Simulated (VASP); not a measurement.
# Mg24H47 (a cell with a defect) in VASP: notebook

Mg24H47 (a cell with a defect) is run at these levels: HSE06; tasks: single point.

Everything below comes from runs of VASP 6.6.1. Logs are shortened: lines on timing, memory, paths and dates and some standing lists are left out, and cuts for length are marked.

### Step 1. The cell of the first run

The cell holds a defect, 71 atoms: a = 8.954 Å, b = 8.954 Å, c = 9.023 Å, α = 90.00°, β = 90.00°, γ = 90.00°.

### Step 2. Single point, HSE06, collinear spin, zero start

File POSCAR:

```
Mg24H47
1.0
    8.9543703100      0.0000000000      0.0000000000
    0.0000000000      8.9543703100      0.0000000000
    0.0000000000      0.0000000000      9.0232221000
Mg H
24 47
Direct
    0.2477407870      0.2503840742      0.1663096124
    0.0059105959     -0.0072079310      0.0000586868
    0.2483268050      0.2531299538      0.5000568536
   -0.0052773672      0.0060505010      0.3309580694
    0.2477431105      0.2503928039      0.8338064620
   -0.0052716161      0.0060484089      0.6691550974
    0.2542813682      0.7463317148      0.1689440521
   -0.0004758133      0.5015906654      0.0000554911
    0.2241999605      0.7698102646      0.5000622030
   -0.0027663736      0.5000036025      0.3337081380
    0.2542744299      0.7463297914      0.8311805634
   -0.0027741359      0.5000042412      0.6664031381
    0.7549136922      0.2453518342      0.1639486244
    0.4987346632      0.0010080573      0.0000576081
    0.7506160191      0.2489908540      0.5000551444
    0.4991568796      0.0021232422      0.3338934033
    0.7549145545      0.2453440004      0.8361622117
    0.4991508598      0.0021237037      0.6662238378
    0.7482017477      0.7512554208      0.1662130526
    0.4960499504      0.5014600315      0.0000548848
    0.7495198942      0.7542716785      0.5000543304
    0.5200105483      0.4788020150      0.3164897104
    0.7482070600      0.7512609314      0.8338937037
    0.5200260501      0.4788000747      0.6836283524
    0.3351052172      0.3589681183      0.0000596581
    0.4108952184      0.1092256411      0.1673056888
    0.1627167853      0.1395706727      0.0000544490
    0.0852300377      0.3917078389      0.1681148255
    0.3372585761      0.3675244030      0.3344699770
    0.4169731748      0.1192140609      0.5000595978
    0.1624335694      0.1435148178      0.3345086812
    0.0805378465      0.3888185685      0.5000565260
    0.3372587917      0.3675433359      0.6656408798
    0.4109038721      0.1092404361      0.8328140203
    0.1624373653      0.1435152357      0.6656116732
    0.0852342514      0.3917141516      0.8319944026
    0.3387212864      0.8552639362      0.0000601203
    0.4169381335      0.6042687425      0.1716744571
    0.1672849546      0.6383348007      0.0000610756
    0.0896664608      0.8877167840      0.1721596717
    0.3386023844      0.8558881097      0.3406094722
    0.1696986223      0.6347299989      0.3415819895
    0.0712754920      0.9009005140      0.5000553974
    0.3385691292      0.8559117060      0.6595278455
    0.4169318985      0.6042664889      0.8284320617
    0.1696914688      0.6347305054      0.6585360984
    0.0896581412      0.8877101328      0.8279583885
    0.8378280313      0.3598851827      0.0000512472
    0.9170938289      0.1093812115      0.1638796010
    0.6666003941      0.1355932416      0.0000569586
    0.5890478326      0.3790226299      0.1526012701
    0.8270871544      0.3648767993      0.3333315908
    0.9108586486      0.1113479830      0.5000574968
    0.6612687534      0.1449544735      0.3333924013
    0.5824238901      0.3995664879      0.5000566521
    0.8270897913      0.3648691289      0.6667836413
    0.9170836128      0.1093653946      0.8362331129
    0.6612550820      0.1449650684      0.6667165342
    0.5890491017      0.3790201297      0.8475143722
    0.8390338393      0.8576503134      0.0000559816
    0.9120531252      0.6105426377      0.1676744174
    0.6600301980      0.6418091563      0.0000496381
    0.5847874869      0.8912382798      0.1677773766
    0.8332476254      0.8616494922      0.3322533930
    0.9146136018      0.6160039019      0.5000516079
    0.6554059161      0.6413817260      0.3364647363
    0.5841090588      0.8916762576      0.5000609357
    0.8332581564      0.8616431637      0.6678490536
    0.9120559598      0.6105458268      0.8324374451
    0.6554331763      0.6413651306      0.6636478885
    0.5847901490      0.8912388244      0.8323396524
```

File INCAR.step1:

```
SYSTEM = Mg24H47
PREC = Accurate
ENCUT = 520
EDIFF = 1E-5
ISMEAR = -1
SIGMA = 0.01
LREAL = Auto
LASPH = .True.
NELM = 150
ALGO = Normal
ISIF = 2
LWAVE = .True.
LCHARG = .False.
ISPIN = 2
MAGMOM = 0 0 0 0 0 0 0 0 0 0 0 0 0 0 0 0 0 0 0 0 0 0 0 0 0 0 0 0 0 0 0 0 0 0 0 0 0 0 0 0 0 0 0 0 0 0 0 0 0 0 0 0 0 0 0 0 0 0 0 0 0 0 0 0 0 0 0 0 0 0 0
LORBIT = 11
NUPDOWN = 1.0
GGA = PE
NBANDS = 92
LUSENCCL = .False.
```

File INCAR.step2:

```
SYSTEM = Mg24H47
PREC = Accurate
ENCUT = 520
EDIFF = 1E-6
ISMEAR = -1
SIGMA = 0.01
LREAL = Auto
LASPH = .True.
NELM = 150
ALGO = Normal
ISIF = 2
LWAVE = .False.
LCHARG = .False.
ISPIN = 2
MAGMOM = 0 0 0 0 0 0 0 0 0 0 0 0 0 0 0 0 0 0 0 0 0 0 0 0 0 0 0 0 0 0 0 0 0 0 0 0 0 0 0 0 0 0 0 0 0 0 0 0 0 0 0 0 0 0 0 0 0 0 0 0 0 0 0 0 0 0 0 0 0 0 0
LORBIT = 11
NUPDOWN = 1.0
GGA = PE
LHFCALC = .True.
HFSCREEN = 0.2079
PRECFOCK = Fast
ISTART = 1
NBANDS = 92
LUSENCCL = .False.
```

File KPOINTS:

```
regular mesh
0
Gamma
  1 1 1
  0 0 0
```

Potentials or basis: VASP PAW PBE potentials, release 64 (Mg, H).

The run is started by

```sh
cat potpaw_PBE.64/Mg/POTCAR potpaw_PBE.64/H/POTCAR > POTCAR
cp INCAR.step1 INCAR
mpirun -np 1 vasp_gam > vasp.out
cp INCAR.step2 INCAR
mpirun -np 1 vasp_gam > vasp.out
```

OUTCAR:

```text
SYSTEM = Mg24H47
   PREC = Accurate
   ENCUT = 520
   EDIFF = 1E-6
   ISMEAR = -1
   LREAL = Auto
   LASPH = .True.
   NELM = 150
   ISIF = 2
   ISPIN = 2
   LORBIT = 11
   NUPDOWN = 1.0
   GGA = PE
   LHFCALC = .True.
   HFSCREEN = 0.2079
   PRECFOCK = Fast
   ISTART = 1

 ion  position               nearest neighbor table
   1  0.248  0.250  0.166-  28 1.93  26 1.93  31 1.95  25 1.95  27 1.95  29 2.01   5 3.00   3 3.01
                            22 3.46   4 3.48  20 3.50   8 3.50   2 3.50  14 3.51  16 3.51  10 3.51
   2  0.006  0.993  0.000-  60 1.92  27 1.92  47 1.96  40 1.96  57 1.98  49 1.98   4 2.99   6 2.99
                            11 3.48   7 3.48  23 3.50  19 3.50   1 3.50   5 3.50  17 3.51  13 3.51
   3  0.248  0.253  0.500-  30 1.93  32 1.93  31 1.95  35 1.95  29 1.98  33 1.98   1 3.01   5 3.01
                            10 3.49  12 3.49  18 3.51  16 3.51   6 3.52   4 3.52  22 3.57  24 3.57
   4  0.995  0.006  0.331-  49 1.90  43 1.92  64 1.94  31 1.94  53 1.94  40 1.97   2 2.99   6 3.05
                             9 3.32  13 3.39  15 3.44   1 3.48  21 3.50  19 3.51   3 3.52   7 3.60
   5  0.248  0.250  0.834-  36 1.93  34 1.93  35 1.95  25 1.95  27 1.95  33 2.01   1 3.00   3 3.01
                            24 3.46   6 3.48  20 3.50   8 3.50   2 3.50  14 3.51  18 3.51  12 3.51
   6  0.995  0.006  0.669-  57 1.90  43 1.92  68 1.94  35 1.94  53 1.94  47 1.97   2 2.99   4 3.05
                             9 3.32  17 3.39  15 3.44   5 3.48  21 3.50  23 3.51   3 3.52  11 3.60
   7  0.254  0.746  0.169-  38 1.93  40 1.94  37 1.96  39 1.97  41 1.98  42 2.00   9 3.01  11 3.05
                            20 3.44   2 3.48  16 3.50  14 3.51   8 3.51  10 3.52   4 3.60  22 3.63
   8  1.000  0.502  0.000-  48 1.93  39 1.94  69 1.96  61 1.96  36 1.96  28 1.96  12 3.01  10 3.01
                            13 3.50  17 3.50   5 3.50   1 3.50  19 3.51  23 3.51  11 3.51   7 3.51
   9  0.224  0.770  0.500-  43 1.80  41 1.93  44 1.93  46 1.94  42 1.94  11 3.01   7 3.01   6 3.32
                             4 3.32  12 3.50  10 3.50  18 3.55  16 3.55
  10  0.997  0.500  0.334-  52 1.95  28 1.95  32 1.95  61 1.95  42 1.96  65 1.97  12 3.00   8 3.01
                            15 3.49   3 3.49   9 3.50  13 3.50   1 3.51  19 3.51  21 3.52   7 3.52
  11  0.254  0.746  0.831-  45 1.93  47 1.94  37 1.96  39 1.97  44 1.98  46 2.00   9 3.01   7 3.05
                            20 3.44   2 3.48  18 3.50  14 3.51   8 3.51  12 3.52   6 3.60  24 3.63
  12  0.997  0.500  0.666-  56 1.95  36 1.95  32 1.95  69 1.95  46 1.96  65 1.97  10 3.00   8 3.01
                            15 3.49   3 3.49   9 3.50  17 3.50   5 3.51  23 3.51  21 3.52  11 3.52
  13  0.755  0.245  0.164-  49 1.90  51 1.91  50 1.94  48 1.95  54 1.96  52 1.97  17 2.96  15 3.03
                            22 3.27   4 3.39  14 3.50   8 3.50  10 3.50  16 3.51   2 3.51  20 3.58
  14  0.499  0.001  0.000-  50 1.93  37 1.94  26 1.96  34 1.96  71 1.96  63 1.96  18 3.01  16 3.01
                            17 3.50  13 3.50  19 3.50  23 3.50   1 3.51   5 3.51   7 3.51  11 3.51
  15  0.751  0.249  0.500-  53 1.89  58 1.94  54 1.94  52 1.95  56 1.95  55 2.02  13 3.03  17 3.03
                            24 3.35  22 3.35   4 3.44   6 3.44  12 3.49  10 3.49  16 3.49  18 3.49
  16  0.499  0.002  0.334-  54 1.93  41 1.95  26 1.95  67 1.95  63 1.95  30 1.97  18 3.00  14 3.01
                            21 3.49  15 3.49   7 3.50   1 3.51  19 3.51  13 3.51   3 3.51   9 3.55
  17  0.755  0.245  0.836-  57 1.90  59 1.91  50 1.94  48 1.95  58 1.96  56 1.97  13 2.96  15 3.03
                            24 3.27   6 3.39  14 3.50   8 3.50  12 3.50  18 3.51   2 3.51  20 3.58
  18  0.499  0.002  0.666-  58 1.93  44 1.95  34 1.95  67 1.95  71 1.95  30 1.97  16 3.00  14 3.01
                            21 3.49  15 3.49  11 3.50   5 3.51  23 3.51  17 3.51   3 3.51   9 3.55
  19  0.748  0.751  0.166-  63 1.93  61 1.93  64 1.95  60 1.95  62 1.96  66 2.00  23 3.00  21 3.01
                            22 3.46  14 3.50   2 3.50   4 3.51  16 3.51   8 3.51  10 3.51  20 3.51
  20  0.496  0.501  0.000-  25 1.92  62 1.93  38 1.94  45 1.94  59 1.95  51 1.95  24 2.87  22 2.87
                            11 3.44   7 3.44   5 3.50   1 3.50  19 3.51  23 3.51  13 3.58  17 3.58
  21  0.750  0.754  0.500-  67 1.93  65 1.93  68 1.94  64 1.94  70 1.98  66 1.98  23 3.01  19 3.01
                            16 3.49  18 3.49   4 3.50   6 3.50  12 3.52  10 3.52  24 3.61  22 3.61
  22  0.520  0.479  0.316-  51 1.84  55 1.89  66 1.90  29 1.92  38 1.95  20 2.87  13 3.27  24 3.31
                            15 3.35   1 3.46  19 3.46   3 3.57  21 3.61   7 3.63
  23  0.748  0.751  0.834-  71 1.93  69 1.93  68 1.95  60 1.95  62 1.96  70 2.00  19 3.00  21 3.01
                            24 3.46  14 3.50   2 3.50   6 3.51  18 3.51   8 3.51  12 3.51  20 3.51
  24  0.520  0.479  0.684-  59 1.83  55 1.89  70 1.90  33 1.92  45 1.95  20 2.87  17 3.27  22 3.31
                            15 3.35   5 3.46  23 3.46   3 3.57  21 3.61  11 3.63
[... 350 lines left out ...]
   LRPA    =     F    only Hartree local field effects (RPA)
 spin polarized calculation
  energy-cutoff  :      520.00
  volume of cell :      723.49
 maximum number of plane-waves:      9751
 NGX is ok and might be reduce to    70
  NGX = 36; NGY = 36; NGZ = 36

 number of electron      94.9999997 magnetization       1.0000000

 Free energy of the ion-electron system (eV)
  ---------------------------------------------------
  ext. energy  EPLUGINS =         0.00000000
  ---------------------------------------------------
  free energy    TOTEN  =      -233.16267771 eV

  energy without entropy =     -233.16267771  energy(sigma->0) =     -233.16267771

 E-fermi :  -1.2856     XC(G=0):  -7.0770

 val. band max:        2.8642794023   @ k =   0.0000   0.0000   0.0000
 cond. band min:       4.0832350851   @ k =   0.0000   0.0000   0.0000
 fundamental gap:      1.2189556828
 Fermi energy:         3.1510593574

 spin component 1

 k-point     1 :       0.0000    0.0000    0.0000
  band No.  band energies     occupation
      1      -8.4578      1.00000
      2      -6.8105      1.00000
      3      -6.6757      1.00000
      4      -6.6532      1.00000
      5      -6.5944      1.00000
      6      -6.5812      1.00000
[... 51 lines left out ...]
     58       5.1164      0.00000
     59       5.1368      0.00000
 Fermi energy:        -1.2855743928

 spin component 2

 k-point     1 :       0.0000    0.0000    0.0000
  band No.  band energies     occupation
      1      -8.4293      1.00000
      2      -6.7957      1.00000
      3      -6.6464      1.00000
      4      -6.6293      1.00000
      5      -6.5782      1.00000
      6      -6.5603      1.00000
[... 51 lines left out ...]
     58       5.1479      0.00000
     59       5.1501      0.00000
 [bands above 59 left out]

------------------------ aborting loop because EDIFF is reached ----------------------------------------

  FORCE on cell =-STRESS in cart. coord.  units (eV):
  Direction    XX          YY          ZZ          XY          YZ          ZX
  --------------------------------------------------------------------------------------
  -------------------------------------------------------------------------------------
  Total        2.9508566     -1.4284371     -2.1846777     -1.2528813     -0.0001677     -0.0010006
  in kB        6.5347194     -3.1632969     -4.8380039     -2.7745259     -0.0003714     -0.0022158
  external PRESSURE =      -0.4888605 kB  Pullay stress =       0.0000000 kB

 VOLUME and BASIS-vectors are now :
 -----------------------------------------------------------------------------
  energy-cutoff  :      520.00
  volume of cell :      723.49
      direct lattice vectors                 reciprocal lattice vectors
     8.954370310  0.000000000  0.000000000     0.111677311  0.000000000  0.000000000
     0.000000000  8.954370310  0.000000000     0.000000000  0.111677311  0.000000000
     0.000000000  0.000000000  9.023222100     0.000000000  0.000000000  0.110825156

 POSITION                                       TOTAL-FORCE (eV/Angst)
 -----------------------------------------------------------------------------------
      2.21836      2.24203      1.50065         0.104214      0.115011      0.148307
      0.05293      8.88983      0.00053         0.028721     -0.002365     -0.000248
      2.22361      2.26662      4.51212         0.224678      0.322003      0.000216
      8.90711      0.05418      2.98631         0.059817     -0.073078      0.046645
      2.21838      2.24211      7.52362         0.104172      0.114981     -0.148663
      8.90717      0.05416      6.03794         0.059761     -0.073071     -0.046277
[... 63 lines left out ...]
      5.86899      5.74302      5.98824         0.302457      0.210162      0.207505
      5.23643      7.98048      7.51039         0.031925      0.102530      0.043488
 -----------------------------------------------------------------------------------
    total drift:                                0.002172     -0.006678     -0.001123

  FREE ENERGIE OF THE ION-ELECTRON SYSTEM (eV)
  ---------------------------------------------------
  free  energy   TOTEN  =      -233.1626777102 eV

  energy  without entropy=     -233.1626777102  energy(sigma->0) =     -233.16267771

 total charge

# of ion       s       p       d       tot
------------------------------------------
    1        0.146   0.153   0.040   0.339
    2        0.145   0.152   0.040   0.336
    3        0.144   0.151   0.040   0.336
    4        0.147   0.156   0.042   0.345
    5        0.146   0.153   0.040   0.339
    6        0.147   0.156   0.042   0.345
[... 63 lines left out ...]
   70        0.570   0.002   0.000   0.572
   71        0.576   0.002   0.000   0.578
--------------------------------------------------
tot         30.616   3.770   0.970  35.355

 magnetization (x)

# of ion       s       p       d       tot
------------------------------------------
    1        0.002   0.002   0.000   0.004
    2        0.000   0.002   0.000   0.002
    3       -0.000   0.000   0.001   0.001
    4        0.002   0.000   0.000   0.002
    5        0.002   0.002   0.000   0.004
    6        0.002   0.000   0.000   0.002
[... 63 lines left out ...]
   70        0.001   0.001   0.000   0.002
   71       -0.000   0.000   0.000  -0.000
--------------------------------------------------
tot          0.074   0.064   0.014   0.152
```

It took 8.6 min on 1 × NVIDIA H100 80GB with 1 thread of AMD EPYC 7R13 (Zen 3), shared host; peak memory 1.6 GiB.

Results:

```
Free energy                                           : -233.1627 eV
Pressure                                              : 0.0 GPa
Largest force                                         : 1.258 eV/Å
Net moment                                            : 1.00 μB per cell
Site moments                                          : Mg +0.00, +0.01, +0.02 (each value once); H +0.00, -0.00 (each value once) μB
Valence electrons inside the program's atomic spheres : Mg 0.34, 0.33, 0.35 (each value once); H 0.58, 0.57, 0.60, 0.59 (each value once)
```

Forces in eV/Å, atoms in the order of the input:
```
Mg   0.104  0.115  0.148
Mg   0.029 -0.002  0.000
Mg   0.225  0.322  0.000
Mg   0.060 -0.073  0.047
Mg   0.104  0.115 -0.149
Mg   0.060 -0.073 -0.046
Mg   0.089 -0.132  0.233
Mg   0.032  0.034  0.000
Mg   0.814 -0.823  0.000
Mg   0.142  0.146  0.048
Mg   0.089 -0.132 -0.233
Mg   0.143  0.146 -0.047
Mg  -0.032  0.024  0.002
Mg  -0.031 -0.053  0.000
Mg  -0.249  0.196  0.000
Mg  -0.083 -0.108  0.078
Mg  -0.032  0.024 -0.002
Mg  -0.083 -0.108 -0.078
Mg  -0.074 -0.111  0.143
Mg  -0.113  0.108  0.000
Mg  -0.307 -0.222  0.000
Mg  -0.568  0.556  0.975
Mg  -0.074 -0.111 -0.144
Mg  -0.569  0.556 -0.975
H   -0.022 -0.128  0.000
H   -0.001 -0.070 -0.019
H   -0.029  0.062  0.000
H   -0.034  0.040 -0.047
H   -0.107 -0.400 -0.193
H   -0.053 -0.240  0.000
H   -0.110 -0.027 -0.001
H   -0.048  0.029  0.000
H   -0.107 -0.400  0.193
H   -0.001 -0.070  0.019
H   -0.110 -0.027  0.001
H   -0.034  0.040  0.047
H   -0.004  0.005  0.000
H    0.006 -0.087 -0.218
H   -0.106  0.071  0.000
H   -0.056  0.151 -0.074
H   -0.077  0.114 -0.206
H   -0.242  0.198 -0.229
H    0.000  0.090  0.000
H   -0.076  0.114  0.206
H    0.006 -0.087  0.218
H   -0.242  0.198  0.229
H   -0.055  0.151  0.074
H    0.014 -0.170  0.000
H   -0.035 -0.073 -0.038
H    0.032  0.084  0.000
H    0.056  0.084 -0.028
H    0.118 -0.110 -0.096
H   -0.073  0.033  0.000
H    0.040  0.009 -0.106
H    0.470 -0.494  0.000
H    0.118 -0.110  0.096
H   -0.035 -0.073  0.038
H    0.040  0.009  0.106
H    0.056  0.084  0.028
H   -0.001 -0.030  0.000
H   -0.009 -0.072 -0.023
H    0.093  0.060  0.000
H    0.032  0.103 -0.044
H    0.087  0.026 -0.013
H   -0.003 -0.166  0.000
H    0.303  0.210 -0.208
H    0.106  0.213  0.000
H    0.087  0.026  0.013
H   -0.008 -0.072  0.023
H    0.302  0.210  0.208
H    0.032  0.103  0.043
```

Stress tensor (GPa, compression positive):
```
 0.65 -0.28  0.00
-0.28 -0.32  0.00
 0.00  0.00 -0.48
```

Caveat: the k points lie up to 0.70 Å⁻¹ apart; the PAW data sets were made with another functional, which shifts forces and pressure a little; the total moment is fixed, so each spin has its own Fermi level and the state may be an excited one.

(Part 1 of 2 ends here.)
